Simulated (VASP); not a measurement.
Sc3InB, 5 atoms in the cell. The structure is cubic, space group Pm-3m (No. 221). Conventional cell: a = 4.560 Å, b = 4.560 Å, c = 4.560 Å, α = 90.00°, β = 90.00°, γ = 90.00°. Sc (site symmetry 4/mmm) is surrounded by 2 B at 2.28 Å. In (site symmetry m-3m) has 12 Sc at 3.22 Å as nearest neighbours. B (site symmetry m-3m) is surrounded by 6 Sc at 2.28 Å. 

| Quantity | Value |
| --- | --- |
| Program | VASP 6.6.1 |
| Task | electric field gradients |
| Functional | PBE |
| Potentials or basis | VASP PAW PBE potentials, release 64 (Sc_sv, In_d, B) |
| Cutoff | 520 eV |
| k mesh | 6 × 6 × 6 |
| Occupations | fermi-dirac, width 0.03 eV |
| Spin | no spin polarisation |
| Dipole correction | no |
| Further INCAR settings | ALGO = Fast; EDIFF = 1e-08; NBANDS = 32 |

Potentials or basis: VASP PAW PBE potentials, release 64 (Sc_sv, In_d, B).

Launch:

```bash
$ cat potpaw_PBE.64/Sc_sv/POTCAR potpaw_PBE.64/In_d/POTCAR potpaw_PBE.64/B/POTCAR > POTCAR
$ mpirun -np 1 vasp_std > vasp.out
```

Hardware: 1 thread of Intel(R) Xeon(R) Platinum 8488C (Sapphire Rapids), with other jobs on the host.

**Question.** How long does it take, and how much memory?

**Answer.** Run time: 2.2 min on 1 thread of Intel(R) Xeon(R) Platinum 8488C (Sapphire Rapids) (shared host), peak memory 0.23 GiB. Counts: scf iterations 38, k points 20.
